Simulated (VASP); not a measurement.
# Band-edge properties of MgO (P-6m2), part 5 of 7

Wanted: where the band edges of MgO lie, how heavy the carriers are and how strain moves the gap. The start is a computed cell from the Materials Project.

VASP 6.6.1, plane waves and PAW; the level of theory is named at each step.

So far, least gap on mesh and path (eV): step 3 (bands on a dense mesh) 2.92; step 6 (bands on the mesh of the strain series) 2.92; step 8 (bands of the strained cell, strain hydrostatic -0.5 %) 3.03; step 10 (bands of the strained cell, strain hydrostatic 0.5 %) 2.81.

**12. Bands of the strained cell, strain along x -0.5 %**

Level of this step: PBEsol; plane waves and PAW (Mg, O) (VASP).

File INCAR:

```
SYSTEM = MgO
PREC = Accurate
ENCUT = 520
EDIFF = 1E-06
NELM = 100
ISMEAR = 0
SIGMA = 0.02
LREAL = .FALSE.
ALGO = Normal
GGA = PS
NBANDS = 16
LORBIT = 11
LWAVE = .FALSE.
LCHARG = .FALSE.
KPAR = 4
ISIF = 2
```

File POSCAR:

```
MgO
1.0
    2.9233308472      0.0000000000      0.0000000000
   -1.4616654236      2.5444007810      0.0000000000
    0.0000000000      0.0000000000      2.6796800000
Mg O
1 1
Direct
    0.0000000000      0.0000000000      0.0000000000
    0.3333333330      0.6666666670      0.5000000000
```

File KPOINTS:

```
Automatic mesh
0
Gamma
10 10 10
0 0 0
```

File KPOINTS_OPT:

```
Line mode
16
Line-mode
Reciprocal
  0.00000000   0.00000000   0.00000000 GAMMA
 -0.66500417   0.33250208   0.00000000 X

 -0.66500417   0.33250208   0.00000000 X
 -0.50000000   0.00000000   0.00000000 S

 -0.50000000   0.00000000   0.00000000 S
 -0.50000000   0.00000000   0.50000000 R

 -0.50000000   0.00000000   0.50000000 R
 -0.66500417   0.33250208   0.50000000 A

 -0.66500417   0.33250208   0.50000000 A
  0.00000000   0.00000000   0.50000000 Z

  0.00000000   0.00000000   0.50000000 Z
  0.00000000   0.00000000   0.00000000 GAMMA

  0.00000000   0.00000000   0.00000000 GAMMA
  0.00000000  -0.50000000   0.00000000 Y

  0.00000000  -0.50000000   0.00000000 Y
 -0.33499583  -0.33250208   0.00000000 X1

 -0.33499583  -0.33250208   0.00000000 X1
 -0.33499583  -0.33250208   0.50000000 A1

 -0.33499583  -0.33250208   0.50000000 A1
  0.00000000  -0.50000000   0.50000000 T

  0.00000000  -0.50000000   0.50000000 T
  0.00000000  -0.50000000   0.00000000 Y

  0.00000000   0.00000000   0.50000000 Z
  0.00000000  -0.50000000   0.50000000 T
```

Potentials, in the order of the species: Mg and O (PBE family, release 64).

Started as:

```console
mpirun -np 4 vasp_std
```

What it wrote:

```text
[... set-up lines as in an earlier step ...]
 entering main loop
       N       E                     dE             d eps       ncg     rms          rms(c)
DAV:   1     0.164589616980E+02    0.16459E+02   -0.42046E+03  6624   0.442E+02
DAV:   2    -0.127828766723E+02   -0.29242E+02   -0.28458E+02  8056   0.115E+02
DAV:   3    -0.133832279831E+02   -0.60035E+00   -0.60011E+00  7272   0.132E+01
DAV:   4    -0.133846195339E+02   -0.13916E-02   -0.13915E-02  7904   0.713E-01
[...]
DAV:  10    -0.118186470498E+02    0.20048E-03   -0.56811E-04  7256   0.146E-01    0.124E-02
DAV:  11    -0.118186471175E+02   -0.67648E-07   -0.16425E-05  7544   0.180E-02    0.325E-03
DAV:  12    -0.118186478024E+02   -0.68497E-06   -0.37717E-07  5208   0.373E-03
   1 F= -.11818648E+02 E0= -.11818648E+02  d E =-.752820E-61
 Start KPOINTS_OPT (optional k-point list driver)
k-point batch [1-186\192]
       N       E                     dE             ncg
DAV:   1     0.158915894352E+04   -0.55676E+05     6456
DAV:   2    -0.358337003542E+04   -0.51725E+04     8192
DAV:   3    -0.369529073847E+04   -0.11192E+03     7192
DAV:   4    -0.369555020419E+04   -0.25947E+00     7744
DAV:   5    -0.369555105129E+04   -0.84710E-03     7448
DAV:   6    -0.369555105464E+04   -0.33493E-05     7400
DAV:   7    -0.369555105469E+04   -0.44308E-07     5752
k-point batch [187-192\192]
       N       E                     dE             ncg
DAV:   1     0.590890999445E+05   -0.22324E+04      200
DAV:   2     0.589280881289E+05   -0.16101E+03      248
DAV:   3     0.589248219161E+05   -0.32662E+01      256
DAV:   4     0.589248141102E+05   -0.78059E-02      256
DAV:   5     0.589248140846E+05   -0.25577E-04      288
DAV:   6     0.589248140845E+05   -0.98713E-07      240
```

The job ended after 7.8 s (4 MPI ranks of Intel Xeon 6975P-C (Granite Rapids), shared host; peak memory 0.79 GiB).

From OUTCAR (step 12):

```text
  Total       -0.3335034     -0.4816476     -0.5854826      0.0000000      0.0000000      0.0000000
  in kB      -26.8080006    -38.7162763    -47.0628432      0.0000000      0.0000000      0.0000000
  external PRESSURE =     -37.5290400 kB  Pullay stress =       0.0000000 kB

 POSITION                                       TOTAL-FORCE (eV/Angst)
 -----------------------------------------------------------------------------------
      0.00000      0.00000      0.00000        -0.000000     -0.000099      0.000000
     -0.00000      1.69627      1.33984         0.000000      0.000099      0.000000
 -----------------------------------------------------------------------------------
    total drift:                                0.000002      0.000004     -0.000000

  FREE ENERGIE OF THE ION-ELECTRON SYSTEM (eV)
  ---------------------------------------------------
  free  energy   TOTEN  =       -11.8186478024 eV

  energy  without entropy=      -11.8186478024  energy(sigma->0) =      -11.81864780

[... 1 part as in an earlier step ...]

[... 2 further parts left out ...]
[key lines of the parts left out:]
E-fermi :   3.4269
```

Within 0.02 Å the cell has space group P-6m2; at a tight tolerance a small distortion makes it Amm2.

**13. Strained cell, atoms relaxed, strain along x 0.5 %**

Changes to INCAR since step 12:

```diff
@@ -10,3 +10,3 @@
 GGA = PS
-NBANDS = 16
+NBANDS = 10
 LORBIT = 11
@@ -15,2 +15,5 @@
 KPAR = 4
+IBRION = 2
+NSW = 30
 ISIF = 2
+EDIFFG = -0.003
```

File POSCAR:

```
MgO
1.0
    2.9527110568      0.0000000000      0.0000000000
   -1.4763555284      2.5444007810      0.0000000000
    0.0000000000      0.0000000000      2.6796800000
Mg O
1 1
Direct
    0.0000000000      0.0000000000      0.0000000000
    0.3333333330      0.6666666670      0.5000000000
```

KPOINTS is that of step 12.

Started as:

```console
mpirun -np 4 vasp_std
```

What it wrote:

```text
[... set-up lines as in an earlier step ...]
 entering main loop
       N       E                     dE             d eps       ncg     rms          rms(c)
DAV:   1     0.139309887706E+02    0.13931E+02   -0.45103E+03  4176   0.702E+02
DAV:   2    -0.127793576955E+02   -0.26710E+02   -0.25867E+02  4200   0.137E+02
DAV:   3    -0.133777323691E+02   -0.59837E+00   -0.59792E+00  4412   0.193E+01
DAV:   4    -0.133791825404E+02   -0.14502E-02   -0.14501E-02  4122   0.108E+00
[...]
DAV:  10    -0.118135584996E+02    0.18257E-03   -0.82003E-04  3948   0.239E-01    0.141E-02
DAV:  11    -0.118135577288E+02    0.77081E-06   -0.11701E-05  4054   0.234E-02    0.607E-03
DAV:  12    -0.118135584565E+02   -0.72775E-06   -0.56878E-07  2204   0.680E-03
   1 F= -.11813558E+02 E0= -.11813558E+02  d E =-.118136E+02
[...]
reached required accuracy - stopping structural energy minimisation
```

Wall time 3.6 s (4 MPI ranks); peak memory 0.64 GiB; 11 s of CPU time.

From OUTCAR (step 13):

```text
  Total       -0.7277666     -0.5839856     -0.5468277      0.0000000      0.0000000      0.0000000
  in kB      -57.9179689    -46.4754218    -43.5182770      0.0000000      0.0000000      0.0000000
  external PRESSURE =     -49.3038892 kB  Pullay stress =       0.0000000 kB

 POSITION                                       TOTAL-FORCE (eV/Angst)
 -----------------------------------------------------------------------------------
      0.00000      0.00000      0.00000        -0.000000      0.000473      0.000000
     -0.00000      1.69627      1.33984         0.000000     -0.000473      0.000000
 -----------------------------------------------------------------------------------
    total drift:                                0.000002     -0.000517      0.000000

  FREE ENERGIE OF THE ION-ELECTRON SYSTEM (eV)
  ---------------------------------------------------
  free  energy   TOTEN  =       -11.8135584565 eV

  energy  without entropy=      -11.8135584565  energy(sigma->0) =      -11.81355846

[... 2 parts as in an earlier step ...]

[... 2 further parts left out ...]
[key lines of the parts left out:]
E-fermi :   3.2401
```

No atom moved by 0.005 Å in the relaxation.

**14. Bands of the strained cell, strain along x 0.5 %**

Changes to INCAR since step 13:

```diff
@@ -10,3 +10,3 @@
 GGA = PS
-NBANDS = 10
+NBANDS = 16
 LORBIT = 11
@@ -15,5 +15,2 @@
 KPAR = 4
-IBRION = 2
-NSW = 30
 ISIF = 2
-EDIFFG = -0.003
```

POSCAR is that of step 13.

KPOINTS is that of step 13.

File KPOINTS_OPT:

```
Line mode
16
Line-mode
Reciprocal
  0.00000000   0.00000000   0.00000000 GAMMA
  0.66833750  -0.33416875   0.00000000 X

  0.66833750  -0.33416875   0.00000000 X
  0.50000000   0.00000000   0.00000000 S

  0.50000000   0.00000000   0.00000000 S
  0.50000000   0.00000000   0.50000000 R

  0.50000000   0.00000000   0.50000000 R
  0.66833750  -0.33416875   0.50000000 A

  0.66833750  -0.33416875   0.50000000 A
  0.00000000   0.00000000   0.50000000 Z

  0.00000000   0.00000000   0.50000000 Z
  0.00000000   0.00000000   0.00000000 GAMMA

  0.00000000   0.00000000   0.00000000 GAMMA
  0.00000000   0.50000000   0.00000000 Y

  0.00000000   0.50000000   0.00000000 Y
  0.33166250   0.33416875   0.00000000 X1

  0.33166250   0.33416875   0.00000000 X1
  0.33166250   0.33416875   0.50000000 A1

  0.33166250   0.33416875   0.50000000 A1
  0.00000000   0.50000000   0.50000000 T

  0.00000000   0.50000000   0.50000000 T
  0.00000000   0.50000000   0.00000000 Y

  0.00000000   0.00000000   0.50000000 Z
  0.00000000   0.50000000   0.50000000 T
```

Started as:

```console
mpirun -np 4 vasp_std
```

What it wrote:

```text
[... set-up lines as in an earlier step ...]
 entering main loop
       N       E                     dE             d eps       ncg     rms          rms(c)
DAV:   1     0.162102004773E+02    0.16210E+02   -0.41580E+03  6568   0.438E+02
DAV:   2    -0.127714522002E+02   -0.28982E+02   -0.28176E+02  7960   0.114E+02
DAV:   3    -0.133777253400E+02   -0.60627E+00   -0.60603E+00  7408   0.133E+01
DAV:   4    -0.133791830629E+02   -0.14577E-02   -0.14577E-02  7800   0.726E-01
[...]
DAV:  10    -0.118135577758E+02    0.21296E-03   -0.59412E-04  7304   0.150E-01    0.126E-02
DAV:  11    -0.118135577694E+02    0.63689E-08   -0.16616E-05  7480   0.180E-02    0.333E-03
DAV:  12    -0.118135585321E+02   -0.76268E-06   -0.47494E-07  5288   0.408E-03
   1 F= -.11813559E+02 E0= -.11813559E+02  d E =-.280479E-17
 Start KPOINTS_OPT (optional k-point list driver)
k-point batch [1-186\192]
       N       E                     dE             ncg
DAV:   1     0.140504094462E+04   -0.58109E+05     6552
DAV:   2    -0.366512119148E+04   -0.50702E+04     8184
DAV:   3    -0.377554852111E+04   -0.11043E+03     7240
DAV:   4    -0.377581242248E+04   -0.26390E+00     7744
DAV:   5    -0.377581329745E+04   -0.87497E-03     7416
DAV:   6    -0.377581330093E+04   -0.34812E-05     7264
DAV:   7    -0.377581330099E+04   -0.57613E-07     5768
k-point batch [187-192\192]
       N       E                     dE             ncg
DAV:   1     0.578941264462E+05   -0.25397E+04      208
DAV:   2     0.577313418055E+05   -0.16278E+03      256
DAV:   3     0.577282355711E+05   -0.31062E+01      264
DAV:   4     0.577282287790E+05   -0.67921E-02      256
DAV:   5     0.577282287566E+05   -0.22337E-04      256
DAV:   6     0.577282287566E+05   -0.83426E-07      240
```

Run time: 7.4 s. Hardware: 4 MPI ranks; peak memory 0.82 GiB.

Parts of OUTCAR (step 14):

```text
  Total       -0.7295427     -0.5857842     -0.5487361      0.0000000      0.0000000      0.0000000
  in kB      -58.0593120    -46.6185601    -43.6701512      0.0000000      0.0000000      0.0000000
  external PRESSURE =     -49.4493411 kB  Pullay stress =       0.0000000 kB

 POSITION                                       TOTAL-FORCE (eV/Angst)
 -----------------------------------------------------------------------------------
      0.00000      0.00000      0.00000        -0.000000      0.000484      0.000000
     -0.00000      1.69627      1.33984         0.000000     -0.000484      0.000000
 -----------------------------------------------------------------------------------
    total drift:                                0.000002     -0.000533      0.000000

  FREE ENERGIE OF THE ION-ELECTRON SYSTEM (eV)
  ---------------------------------------------------
  free  energy   TOTEN  =       -11.8135585321 eV

  energy  without entropy=      -11.8135585321  energy(sigma->0) =      -11.81355853

[... 2 parts as in an earlier step ...]

[... 1 further part left out ...]
[key lines of the parts left out:]
E-fermi :   3.2685
```

The run ends at a pressure of -4.94 GPa, with forces up to 4.8e-4 eV/Å.

**15. Strained cell, atoms relaxed**

Changes to INCAR since step 14:

```diff
@@ -10,3 +10,3 @@
 GGA = PS
-NBANDS = 16
+NBANDS = 10
 LORBIT = 11
@@ -15,2 +15,5 @@
 KPAR = 4
+IBRION = 2
+NSW = 30
 ISIF = 2
+EDIFFG = -0.003
```

File POSCAR:

```
MgO
1.0
    2.9380209520      0.0000000000      0.0000000000
   -1.4690104760      2.5316787771      0.0000000000
    0.0000000000      0.0000000000      2.6796800000
Mg O
1 1
Direct
    0.0000000000      0.0000000000      0.0000000000
    0.3333333330      0.6666666670      0.5000000000
```

KPOINTS is that of step 14.

Started as:

```console
mpirun -np 4 vasp_std
```

What it wrote:

```text
[... set-up lines as in an earlier step ...]
 entering main loop
       N       E                     dE             d eps       ncg     rms          rms(c)
DAV:   1     0.126956972934E+02    0.12696E+02   -0.46005E+03  4352   0.703E+02
DAV:   2    -0.128074221480E+02   -0.25503E+02   -0.24792E+02  4136   0.136E+02
DAV:   3    -0.133832106773E+02   -0.57579E+00   -0.57540E+00  4452   0.185E+01
DAV:   4    -0.133846243012E+02   -0.14136E-02   -0.14136E-02  4112   0.103E+00
[...]
DAV:  10    -0.118186542913E+02    0.15739E-03   -0.72516E-04  3950   0.227E-01    0.140E-02
DAV:  11    -0.118186533026E+02    0.98872E-06   -0.11069E-05  4050   0.227E-02    0.580E-03
DAV:  12    -0.118186539454E+02   -0.64280E-06   -0.56406E-07  2180   0.674E-03
   1 F= -.11818654E+02 E0= -.11818654E+02  d E =-.118187E+02
[...]
reached required accuracy - stopping structural energy minimisation
```

Wall time 3.6 s (4 MPI ranks); peak memory 0.63 GiB.

OUTCAR, selected parts (step 15):

```text
  Total       -0.4791075     -0.3327542     -0.5836924      0.0000000      0.0000000      0.0000000
  in kB      -38.5120951    -26.7477816    -46.9189417      0.0000000      0.0000000      0.0000000
  external PRESSURE =     -37.3929395 kB  Pullay stress =       0.0000000 kB

 POSITION                                       TOTAL-FORCE (eV/Angst)
 -----------------------------------------------------------------------------------
      0.00000      0.00000      0.00000        -0.000000     -0.000245      0.000000
     -0.00000      1.68779      1.33984         0.000000      0.000245      0.000000
 -----------------------------------------------------------------------------------
    total drift:                                0.000002      0.000004      0.000000

  FREE ENERGIE OF THE ION-ELECTRON SYSTEM (eV)
  ---------------------------------------------------
  free  energy   TOTEN  =       -11.8186539454 eV

  energy  without entropy=      -11.8186539454  energy(sigma->0) =      -11.81865395

[... 2 parts as in an earlier step ...]

[... 2 further parts left out ...]
[key lines of the parts left out:]
E-fermi :   3.3336
```

**16. Bands of the strained cell**

Changes to INCAR since step 15:

```diff
@@ -10,3 +10,3 @@
 GGA = PS
-NBANDS = 10
+NBANDS = 16
 LORBIT = 11
@@ -15,5 +15,2 @@
 KPAR = 4
-IBRION = 2
-NSW = 30
 ISIF = 2
-EDIFFG = -0.003
```

POSCAR is that of step 15.

KPOINTS is that of step 15.

File KPOINTS_OPT:

```
Line mode
16
Line-mode
Reciprocal
  0.00000000   0.00000000   0.00000000 GAMMA
  0.66834592  -0.33417296   0.00000000 X

  0.66834592  -0.33417296   0.00000000 X
  0.50000000   0.00000000   0.00000000 S

  0.50000000   0.00000000   0.00000000 S
  0.50000000   0.00000000   0.50000000 R

  0.50000000   0.00000000   0.50000000 R
  0.66834592  -0.33417296   0.50000000 A

  0.66834592  -0.33417296   0.50000000 A
  0.00000000   0.00000000   0.50000000 Z

  0.00000000   0.00000000   0.50000000 Z
  0.00000000   0.00000000   0.00000000 GAMMA

  0.00000000   0.00000000   0.00000000 GAMMA
  0.00000000   0.50000000   0.00000000 Y

  0.00000000   0.50000000   0.00000000 Y
  0.33165408   0.33417296   0.00000000 X1

  0.33165408   0.33417296   0.00000000 X1
  0.33165408   0.33417296   0.50000000 A1

  0.33165408   0.33417296   0.50000000 A1
  0.00000000   0.50000000   0.50000000 T

  0.00000000   0.50000000   0.50000000 T
  0.00000000   0.50000000   0.00000000 Y

  0.00000000   0.00000000   0.50000000 Z
  0.00000000   0.50000000   0.50000000 T
```

Started as:

```console
mpirun -np 4 vasp_std
```

What it wrote:

```text
[... set-up lines as in an earlier step ...]
 entering main loop
       N       E                     dE             d eps       ncg     rms          rms(c)
DAV:   1     0.154955355765E+02    0.15496E+02   -0.42309E+03  6640   0.442E+02
DAV:   2    -0.128108204553E+02   -0.28306E+02   -0.27562E+02  8024   0.113E+02
DAV:   3    -0.133833157550E+02   -0.57250E+00   -0.57228E+00  7184   0.129E+01
DAV:   4    -0.133846250967E+02   -0.13093E-02   -0.13093E-02  8032   0.697E-01
[...]
DAV:  10    -0.118186532742E+02    0.20023E-03   -0.56648E-04  7288   0.146E-01    0.124E-02
DAV:  11    -0.118186533287E+02   -0.54499E-07   -0.16429E-05  7496   0.180E-02    0.325E-03
DAV:  12    -0.118186540064E+02   -0.67766E-06   -0.37650E-07  5160   0.373E-03
   1 F= -.11818654E+02 E0= -.11818654E+02  d E =-.146080E-62
 Start KPOINTS_OPT (optional k-point list driver)
k-point batch [1-186\192]
       N       E                     dE             ncg
DAV:   1     0.169885952264E+04   -0.56499E+05     6376
DAV:   2    -0.357791116768E+04   -0.52768E+04     8152
DAV:   3    -0.369614240555E+04   -0.11823E+03     7288
DAV:   4    -0.369641879336E+04   -0.27639E+00     7800
DAV:   5    -0.369641969470E+04   -0.90134E-03     7464
DAV:   6    -0.369641969823E+04   -0.35255E-05     7312
DAV:   7    -0.369641969829E+04   -0.61098E-07     5760
k-point batch [187-192\192]
       N       E                     dE             ncg
DAV:   1     0.594718460652E+05   -0.21806E+04      208
DAV:   2     0.593093955180E+05   -0.16245E+03      288
DAV:   3     0.593064389003E+05   -0.29566E+01      232
DAV:   4     0.593064317260E+05   -0.71742E-02      280
DAV:   5     0.593064317011E+05   -0.24908E-04      248
DAV:   6     0.593064317010E+05   -0.10013E-06      256
```

Elapsed: 7.6 s, on 4 MPI ranks; peak memory 0.82 GiB.

OUTCAR, selected parts (step 16):

```text
  Total       -0.4807365     -0.3344056     -0.5854492      0.0000000      0.0000000      0.0000000
  in kB      -38.6430374    -26.8805256    -47.0601533      0.0000000      0.0000000      0.0000000
  external PRESSURE =     -37.5279055 kB  Pullay stress =       0.0000000 kB

 POSITION                                       TOTAL-FORCE (eV/Angst)
 -----------------------------------------------------------------------------------
      0.00000      0.00000      0.00000        -0.000000     -0.000231      0.000000
     -0.00000      1.68779      1.33984         0.000000      0.000231      0.000000
 -----------------------------------------------------------------------------------
    total drift:                                0.000002     -0.000018      0.000000

  FREE ENERGIE OF THE ION-ELECTRON SYSTEM (eV)
  ---------------------------------------------------
  free  energy   TOTEN  =       -11.8186540064 eV

  energy  without entropy=      -11.8186540064  energy(sigma->0) =      -11.81865401

[... 2 parts as in an earlier step ...]

[... 1 further part left out ...]
[key lines of the parts left out:]
E-fermi :   3.4302
```

The run ends at a pressure of -3.75 GPa, with forces up to 2.3e-4 eV/Å.

(Continued in part 6 of 7.)

[Lines on the potential files, build, host, timing and source positions are cut from VASP's logs without a mark.]

[Logs are printed without paths, hosts, clocks, repeated set-up lines and the standing remarks that a program may print on its own settings, such as how far it seeks lower states.]

[Hosts, paths, dates, database ids (printed as entryN), source tags and the programs' standing remarks are cut or masked in the printed files.]

[In band tables of VASP the shares of atoms and orbitals are scaled to a sum of 1 inside the atoms' spheres.]

[Gaps and slopes under strain along one axis are those of the sampled path and mesh points; where strain splits equal valleys, another of them can be the edge.]
